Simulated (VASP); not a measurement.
Set up this calculation in VASP 6.6.1, as the native input.

```yaml
Task: single point
Functional: r2SCAN
Potentials_or_basis: VASP PAW PBE potentials, release 64 (Pt, Pb_d)
Cutoff: 520 eV
k_mesh: 9 × 9 × 9
Occupations: fermi-dirac, width 0.05 eV
Spin: no spin polarisation
Dipole_correction: no
Further_INCAR_settings: ALGO = Normal; EDIFF = 1e-06; NBANDS = 30
```

Pt3Pb:

```
Pt Pb
1.0
     4.09973    0.00000    0.00000
     0.00000    4.09973    0.00000
     0.00000    0.00000    4.09973
Pt Pb
3 1
Cartesian
  2.0499 0.0000 2.0499
  0.0000 2.0499 2.0499
  2.0499 2.0499 0.0000
  0.0000 0.0000 0.0000
```

The cell comes from a database or a generator and needn't be the stable form of this composition.

The input as run:

POSCAR

```
Pt3Pb
1.0
    4.0997338400      0.0000000000      0.0000000000
    0.0000000000      4.0997338400      0.0000000000
    0.0000000000      0.0000000000      4.0997338400
Pt Pb
3 1
Direct
    0.5000000000      0.0000000000      0.5000000000
    0.0000000000      0.5000000000      0.5000000000
    0.5000000000      0.5000000000      0.0000000000
    0.0000000000      0.0000000000      0.0000000000
```

INCAR.step1

```
PREC     = Accurate       # precision mode
ENCUT    = 520            # plane-wave cutoff, eV
ISMEAR   = -1             # smearing method
SIGMA    = 0.05           # smearing width, eV
LREAL    = False          # projectors in reciprocal space
LASPH    = True           # aspherical terms in the spheres
NELM     = 100            # most SCF steps
NBANDS   = 30             # bands
GGA      = PE             # functional
ALGO     = Normal         # electronic algorithm
EDIFF    = 1E-4           # SCF threshold, eV
LWAVE    = True           # write WAVECAR
LCHARG   = False          # write CHGCAR
```

INCAR.step2

```
PREC     = Accurate       # precision mode
ENCUT    = 520            # plane-wave cutoff, eV
EDIFF    = 1E-6           # SCF threshold, eV
ISMEAR   = -1             # smearing method
SIGMA    = 0.05           # smearing width, eV
LREAL    = False          # projectors in reciprocal space
LASPH    = True           # aspherical terms in the spheres
NELM     = 100            # most SCF steps
ALGO     = Normal         # electronic algorithm
ISIF     = 2              # what is computed and relaxed
LWAVE    = False          # write WAVECAR
LCHARG   = False          # write CHGCAR
METAGGA  = R2SCAN         # meta-GGA
LMIXTAU  = True         
NBANDS   = 30             # bands
ISTART   = 1
```

KPOINTS

```
regular mesh
0
Gamma
  9 9 9
```

Potentials or basis: VASP PAW PBE potentials, release 64 (Pt, Pb_d).

The run is started by

```console
$ cat potpaw_PBE.64/Pt/POTCAR potpaw_PBE.64/Pb_d/POTCAR > POTCAR
$ cp INCAR.step1 INCAR
$ mpirun -np 1 vasp_std > vasp.out
$ cp INCAR.step2 INCAR
$ mpirun -np 1 vasp_std > vasp.out
```

It gave:

```
Pressure               : -0.3 GPa
Band gap on the k mesh : none (metal or under the smearing width)
```

Caveat: the PAW data sets were made with another functional, which shifts forces and pressure a little.

It took 2.1 min on 1 thread of AMD EPYC 9R14 (Zen 4), on a shared host, peak memory 0.18 GiB.
